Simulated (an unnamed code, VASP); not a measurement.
**Cross-check of Be32C15 (V_C) between VASP and the unnamed code**

Aim: how closely do two programs agree when they are given the same cell, functional and k mesh? The cell is taken from a series of runs on this material, whose earlier steps may have relaxed, scaled, displaced or heated it; both programs get it as it stands.

Calculated with the unnamed code; plane waves, with VASP 6.6.1 beside it; PBE0.

In doubt: the hybrid run may have settled on a false gap or state, so the values of those runs are not to be relied on; a hybrid run on one k-point, which bears on gaps, levels and energies.

**1. Set-up**

The cell holds 47 atoms: 32 Be and 15 C. Its edges and angles: a = 7.497 Å, b = 7.497 Å, c = 7.497 Å, α = 109.5°, β = 109.5°, γ = 109.5°. It derives from Be2C (Be2C (Fm-3m)). Nearest the centre at fractional (0.500, 0.250, 0.250): Be26 at 1.94 Å, Be11 at 1.94 Å, Be14 at 1.94 Å, Be5 at 1.94 Å, Be31 at 1.94 Å, Be25 at 1.94 Å, Be22 at 1.94 Å, Be10 at 1.95 Å. The cell carries charge −1.

Structure file:

```xyz
47
Lattice="-4.3284 4.3284 4.3284 4.3284 -4.3284 4.3284 4.3284 4.3284 -4.3284" Properties=species:S:1:pos:R:3 pbc="T T T"
Be    5.4062   -3.2175    3.2218
Be    5.4043    3.2302   -3.2246
Be    1.0777    5.4327    3.2156
Be    1.0760    3.2234    5.4258
Be    7.5319    1.0482    1.0425
Be    3.2572    3.2292   -1.1126
Be    3.2527    1.1085    1.1034
Be    3.2573   -1.1062    3.2223
Be    5.4107    1.1099    3.2167
Be    1.1309    3.2853    1.0418
Be    1.1310    1.0491    3.2775
Be    5.4099    3.2242    1.1032
Be   -1.0705    5.4320    1.1044
Be   -1.1254    3.2845    3.2781
Be   -1.0702    1.1090    5.4262
Be    3.2523    3.2231    3.2170
Be    3.2578    3.2287   -3.2253
Be   -1.0690    5.4322    3.2176
Be   -1.0706    3.2229    5.4262
Be    3.2594   -3.2200    3.2224
Be    5.4037   -1.1039    3.2220
Be    1.1305    1.0494    1.0428
Be    5.4037    3.2298   -1.1111
Be    5.4089    1.1083    1.1014
Be    3.2037   -1.0445    5.3710
Be    3.2043    5.3774   -1.0513
Be    3.2537    3.2241    1.1018
Be    3.2546    1.1072    3.2187
Be    5.4081    3.2258    3.2184
Be    1.0763    5.4333    1.1027
Be    1.1302    3.2844    3.2772
Be    1.0762    1.1094    5.4260
C     0.0031    0.0359    0.0294
C     0.0030    6.4950    2.1600
C     0.0029    4.2975    4.2906
C     0.0030    2.1665    6.4884
C     2.1908    4.3646   -2.1685
C     2.1435    2.1668    0.0299
C     2.1433    0.0361    2.1600
C     2.1909   -2.1620    4.3583
C     0.0028    4.2975    0.0294
C     0.0030    0.0358    4.2906
C     4.3314    2.1664    2.1601
C    -2.1374    4.2970    2.1601
C    -2.1375    2.1666    4.2902
C     2.1436    4.2970    2.1599
C     2.1435    2.1667    4.2901
```

**2. The unnamed code: single point, PBE0**

The unnamed code runs on its default PAW (the set named soft_2) files.

With cell and atoms fixed, the geometry can't cause a difference; cores, projectors, grids and the points listed under the comparison can.

input.yaml reads:

```yaml
crystal:
  checkpoint: "../qm1_M1.relax.run"
  host: checkpoint
total_charge: -1
basis:
  ecutwfc: 420
  xc_grid: 2
hamiltonian:
  xc: pbe0
kpoints:
  mp_grid: { grid: [1, 1, 1] }
magnetization:
  spin_polarized: true
  initial_magnetization: 1
  spin_locking: { lock_magnetization: hard }
scf:
  occupations: { method: fixed }
  max_iter: 80
output:
  forces: true
  charged_corrections:
    epsilon: 6.91
    static_epsilon: 13.71
    defect_position: [0.5, 0.25, 0.25]
  eigenvalues: true
  eigenstates: { localisation: true }
  populations: true
  efg: {}
  write_density: true
  write_potential: true
  volumetric_format: npy
checkpoint:
  read: "../qm1_M1.relax.run"
  write: "../qm1_M1.hyb.run"
  compress: false
  write_wavefunctions: false
  write_every: 100000
```

Run with:

```console
$ dft run input.yaml --threads 4 --pin off --max-ram 9420MiB --backend cpu --events-out ev --progress --plain --runs-dir out
```

Numbers of over 12 decimals in the logs are rounded to 6 here.

The log of the run:

```text
Warning: checkpoint.read: hamiltonian.xc differs: saved pbe, current pbe0; the SCF iterates under this deck's functional from the saved state
crystal.checkpoint: the structure is that of <dir>, a `relax` run, at its step 7: its result, under pbe at a charge of -1 e; 47 atoms read, 0 with a starting moment; this deck's functional is pbe0; crystal.structure_sha256 for this input is
Engine: dft, aarch64-unknown-linux-gnu
Pseudopotentials: kind: paw
Pseudopotential: Be, paw, valence charge 2, recommended cutoff 420 eV (normal), Be.paw
Pseudopotential: C, paw, valence charge 4, recommended cutoff 420 eV (normal), C.paw
Functional definition: PBE0
  parameter a = 0.25
  parameter kappa = 0.804
  parameter beta = 0.066725
  exchange = (1 - a)*pbe_x(kappa = kappa, mu = beta*pi^2/3) + a*exact_x
  correlation = pbe_c(beta = beta)
davidson cushion auto → on  (no smearing: the cushion is to keep the highest requested band from converging to the state above it; pin scf.eigensolver.cushion to override)
Crystal: 47 atoms, lattice volume = 324.370 Å³
Basis set: ecut = 420 eV, 6363 PW (Γ), exchange–correlation on 108×108×108 points (8 copies of the dense FFT grid, shifted against one another)
Bands: 110, of which v1, the nominal top of the filled ones, is band 63 counted from 1 (62 counted from 0)
Symmetry: 1 space group operations
Space group: P1 (ITA 1), of the structure as read, at distance tolerance 6.9e-5 Å
Magnetic group: BNS 1.1 (UNI 1), of the structure as read, at distance tolerance 6.9e-5 Å
k-points: 1
Non-local potential: Be, projectors of the file, l = 0: 2, l = 1: 2, l = 2: 1
Non-local potential: C, projectors of the file, l = 0: 2, l = 1: 2, l = 2: 1
PAW form: soft (Blöchl's): semilocal exchange-correlation on the pseudo side does not see the compensation charge
PAW frozen core: Be, regenerated for the run's functional, and the local potential with it (the file was generated under x = pbe(κ = 0.804, μ = 0.219515), c = pbe(β = 0.066725))
PAW frozen core: C, regenerated for the run's functional, and the local potential with it (the file was generated under x = pbe(κ = 0.804, μ = 0.219515), c = pbe(β = 0.066725))
PAW one-centre angular grid: Be, 110 points (default); XC on 64 Gauss nodes
PAW one-centre angular grid: C, 110 points (default); XC on 64 Gauss nodes
Initial density: read from a saved state, or passed on in memory by an earlier SCF of this step, an earlier step, the calling program or the single point that the run made first
Starting moments: Σ|m| = 1 μB on 47 of 47 sites; this step starts from the density that it was given
Initial wavefunctions: pseudopotential atomic-orbital guess
Functional: x = pbe(κ = 0.804, μ = 0.219515), c = pbe(β = 0.066725), warm-up for x = 0.75 pbe(κ = 0.804, μ = 0.219515) + 0.25 exact, c = pbe(β = 0.066725)
iter 1 solved again at ethr=1.02e-7 eV; its pass at ethr=1.00e-1 eV (dr2=1.27e-4 eV) is discarded
SCF iter   1: F=—  HF=-6727.506769 eV  |F-HF|=—  |Δ(HF+E_count)|=         —  Δρ=7.16e-5 (↑7.16e-5 ↓7.02e-5)  dr2=3.91e-5  dr2_m=6.89e-9  M=1.000 μB ∫|m|=1.270 μB  β_m=0.30  ethr=1.02e-7  ⟨swp⟩=8.0  Hψ=2171  notcnv=0
preconditioner: auto → none  [insulator: Δε(μ)=0.289 eV  Ē_g=12.847 eV  n_scr=78 (ndim 8)  ℏωp=23.1 eV  f_vac=0.000]
SCF iter   2: F=—  HF=-6727.506760 eV  |F-HF|=—  |Δ(HF+E_count)|=   9.49e-6  Δρ=4.71e-5 (↑4.71e-5 ↓4.63e-5)  dr2=1.69e-5  dr2_m=3.22e-9  M=1.000 μB ∫|m|=1.270 μB  β_m=0.58  ethr=3.13e-8  ⟨swp⟩=2.0  Hψ=484  notcnv=0
iter 3 solved again at ethr=1.34e-9 eV; its pass at ethr=1.35e-8 eV (dr2=1.67e-6 eV) is discarded
SCF iter   3: F=-6727.506751 eV  HF=-6727.506752 eV  |F-HF|=1.52e-6  |Δ(HF+E_count)|=   7.08e-6  Δρ=6.20e-6 (↑6.20e-6 ↓6.05e-6)  dr2=1.70e-6  dr2_m=1.16e-10  M=1.000 μB ∫|m|=1.270 μB  ethr=1.34e-9  ⟨swp⟩=2.0  Hψ=978  notcnv=0
SCF 1 stopped early in 3 iterations: F = -6727.506751 eV  dr2 = 1.70e-6
  greatest PAW one-centre occupation: 0.645 electrons in one spin orbital (limit 2), on the C atom at site 36 (counted from 0), in its partial waves of l = 0
the semilocal start has a gap of 0.289 eV: under exact exchange another state, often on complex orbitals, can lie lower than the one that it leads to. A single point with scf.lower_state_search: full and scf.eigensolver.gamma_real: false can look for it
Initial density: handed on by an earlier stage of this run
Initial wavefunctions: those handed on with the density
Functional: x = 0.75 pbe(κ = 0.804, μ = 0.219515) + 0.25 exact, c = pbe(β = 0.066725)
Exchange kernel: α = 0.2500, full range, Wigner–Seitz truncation, v(0) = 1636.9047 eV·Å³, q-mesh 1×1×1, nearest image of the exchange supercell L = 7.50 Å, pair-density grid 30×30×30, without the augmentation charges, whose exchange is taken in its separable form (sized by the pseudopotential files, 45×45×45 at the most)
[...]
electrostatic potential = -244.008137 V   contact ρ = 237.863095 e/Å³   contact ρ_s (e/Å³): all electrons -0.007709, valence -0.005974
  atom  26  Be V_zz =    +0.578648   η = 0.1105   by run symmetry: allowed
            electrostatic potential = -244.007698 V   contact ρ = 237.863004 e/Å³   contact ρ_s (e/Å³): all electrons -0.007681, valence -0.005924
  atom  27  Be V_zz =    +0.093572   η = 0.1059   by run symmetry: allowed
[...]
atom  29  Be V_zz =    +0.091259   η = 0.1099   by run symmetry: allowed
            electrostatic potential = -243.866139 V   contact ρ = 237.677563 e/Å³   contact ρ_s (e/Å³): all electrons -0.009454, valence -0.006065
  atom  30  Be V_zz =    +0.115528   η = 0.6359   by run symmetry: allowed
            electrostatic potential = -243.836585 V   contact ρ = 237.666231 e/Å³   contact ρ_s (e/Å³): all electrons -0.008926, valence -0.006028
  atom  31  Be V_zz =    +0.579084   η = 0.1102   by run symmetry: allowed
            electrostatic potential = -244.007711 V   contact ρ = 237.863112 e/Å³   contact ρ_s (e/Å³): all electrons -0.007675, valence -0.005923
  atom  32  Be V_zz =    +0.117763   η = 0.6257   by run symmetry: allowed
            electrostatic potential = -243.836198 V   contact ρ = 237.666335 e/Å³   contact ρ_s (e/Å³): all electrons -0.008965, valence -0.006099
  atom  33  C  V_zz =    +1.053507   η = 0.3525   by run symmetry: allowed
            electrostatic potential = -416.463362 V   contact ρ = 865.449548 e/Å³   contact ρ_s (e/Å³): all electrons -0.115750, valence -0.122955
  atom  34  C  V_zz =    -0.430333   η = 0.5273   by run symmetry: allowed
            electrostatic potential = -416.021044 V   contact ρ = 863.628119 e/Å³   contact ρ_s (e/Å³): all electrons -0.081151, valence -0.089184
  atom  35  C  V_zz =    +1.052031   η = 0.3532   by run symmetry: allowed
            electrostatic potential = -416.463496 V   contact ρ = 865.449977 e/Å³   contact ρ_s (e/Å³): all electrons -0.115744, valence -0.122948
  atom  36  C  V_zz =    -0.434992   η = 0.5088   by run symmetry: allowed
            electrostatic potential = -416.020737 V   contact ρ = 863.627962 e/Å³   contact ρ_s (e/Å³): all electrons -0.081055, valence -0.089042
  atom  37  C  V_zz =    +1.076511   η = 0.2730   by run symmetry: allowed
            electrostatic potential = -416.180130 V   contact ρ = 864.666967 e/Å³   contact ρ_s (e/Å³): all electrons +0.896051, valence +0.869554
  atom  38  C  V_zz =    +1.074963   η = 0.2749   by run symmetry: allowed
            electrostatic potential = -416.185229 V   contact ρ = 864.680627 e/Å³   contact ρ_s (e/Å³): all electrons +0.880338, valence +0.854139
  atom  39  C  V_zz =    +1.077373   η = 0.2747   by run symmetry: allowed
            electrostatic potential = -416.180238 V   contact ρ = 864.667119 e/Å³   contact ρ_s (e/Å³): all electrons +0.896273, valence +0.869772
  atom  40  C  V_zz =    +1.074780   η = 0.2761   by run symmetry: allowed
            electrostatic potential = -416.185213 V   contact ρ = 864.680744 e/Å³   contact ρ_s (e/Å³): all electrons +0.880434, valence +0.854232
  atom  41  C  V_zz =    +1.050676   η = 0.3517   by run symmetry: allowed
            electrostatic potential = -416.463589 V   contact ρ = 865.449884 e/Å³   contact ρ_s (e/Å³): all electrons -0.115722, valence -0.122925
  atom  42  C  V_zz =    +1.055735   η = 0.3530   by run symmetry: allowed
            electrostatic potential = -416.463291 V   contact ρ = 865.449718 e/Å³   contact ρ_s (e/Å³): all electrons -0.115770, valence -0.122976
  atom  43  C  V_zz =    -0.267722   η = 0.0194   by run symmetry: allowed
            electrostatic potential = -416.043588 V   contact ρ = 863.639418 e/Å³   contact ρ_s (e/Å³): all electrons -0.089185, valence -0.098252
  atom  44  C  V_zz =    +1.074254   η = 0.2733   by run symmetry: allowed
            electrostatic potential = -416.179910 V   contact ρ = 864.666778 e/Å³   contact ρ_s (e/Å³): all electrons +0.896024, valence +0.869550
  atom  45  C  V_zz =    +1.074911   η = 0.2754   by run symmetry: allowed
            electrostatic potential = -416.185338 V   contact ρ = 864.680592 e/Å³   contact ρ_s (e/Å³): all electrons +0.880348, valence +0.854143
  atom  46  C  V_zz =    +1.074070   η = 0.2726   by run symmetry: allowed
            electrostatic potential = -416.180215 V   contact ρ = 864.667022 e/Å³   contact ρ_s (e/Å³): all electrons +0.895949, valence +0.869480
  atom  47  C  V_zz =    +1.075912   η = 0.2759   by run symmetry: allowed
            electrostatic potential = -416.185109 V   contact ρ = 864.680485 e/Å³   contact ρ_s (e/Å³): all electrons +0.880382, valence +0.854170
--- Charged-cell corrections in eV (Makov–Payne, q = -1.000 e, ε = 6.910 of the electrons, 13.710 with the ions) ---
  F (periodic)     = -6735.494641  (uncorrected; the corrections below are reported, never added to it)
  E_corr1          = +0.438023  (monopole, q²α_M/2εL)
  F Makov-Payne    = n/a  (the rows are of the electrons' constant alone; dft place-levels tells what screens the charge)
  no potential alignment in this run, which stands beside a crystal: run the host's input off dft write-host-input, and read the two finished runs by dft place-levels (neither reads a slab, a wire or a sheet, whose cell leaves a vacuum)
--- Band table (eV) ---
  k-point 0 ↑: bands = [... 59 lower, 7.5716, 7.5719, 9.8028, 9.8109, 11.8255, 12.3953, 12.4570, 12.4587, ... 43 higher]
  k-point 0 ↓: bands = [... 59 lower, 7.5921, 7.5929, 9.8942, 11.4287, 11.8604, 12.4098, 12.5293, 12.5331, ... 43 higher]
--- Löwdin populations: 47 sites ---
  site symbol       q [e]    m [muB]
     0     Be      0.5579     0.0011
     1     Be      0.5579     0.0011
     2     Be      0.5579     0.0011
     3     Be      0.5579     0.0011
     4     Be      0.6569     0.0010
     5     Be      0.5579     0.0011
     6     Be      0.5565     0.0015
     7     Be      0.5579     0.0011
     8     Be      0.5564     0.0015
     9     Be      0.6567     0.0010
    10     Be      0.6571     0.0010
    11     Be      0.5565     0.0016
    12     Be      0.5579     0.0011
    13     Be      0.6568     0.0010
    14     Be      0.5579     0.0011
    15     Be      0.5564     0.0015
    16     Be      0.5579     0.0011
    17     Be      0.5579     0.0011
    18     Be      0.5579     0.0011
    19     Be      0.5579     0.0011
    20     Be      0.5579     0.0011
    21     Be      0.6573     0.0010
    22     Be      0.5579     0.0011
    23     Be      0.5565     0.0016
[...]
39      C      6.2830     0.0089
    40      C      6.2685    -0.0134
    41      C      6.2685    -0.0134
    42      C      6.3016    -0.0139
    43      C      6.2834     0.0092
    44      C      6.2831     0.0088
    45      C      6.2834     0.0092
    46      C      6.2831     0.0088
  spilling = 0.096971 (of n_electrons = 125.000000)
```

It took 34 s on 4 threads of Arm Neoverse V1, shared host; peak memory 0.87 GiB.

The column dr2 measures how far the density is from self-consistency, as an energy; F and HF (Harris–Foulkes) agree once it is small.

[end of part 1 of 2]

[Lines on the potential files, build, host, timing and source positions are cut from VASP's logs without a mark.]

[Logs are printed without paths, hosts, clocks, repeated set-up lines and the standing remarks that a program may print on its own settings, such as how far it seeks lower states.]

[Hosts, paths, dates, database ids (printed as entryN), source tags and the programs' standing remarks are cut or masked in the printed files.]

[VASP runs that did not converge can be left out without a line of their own.]
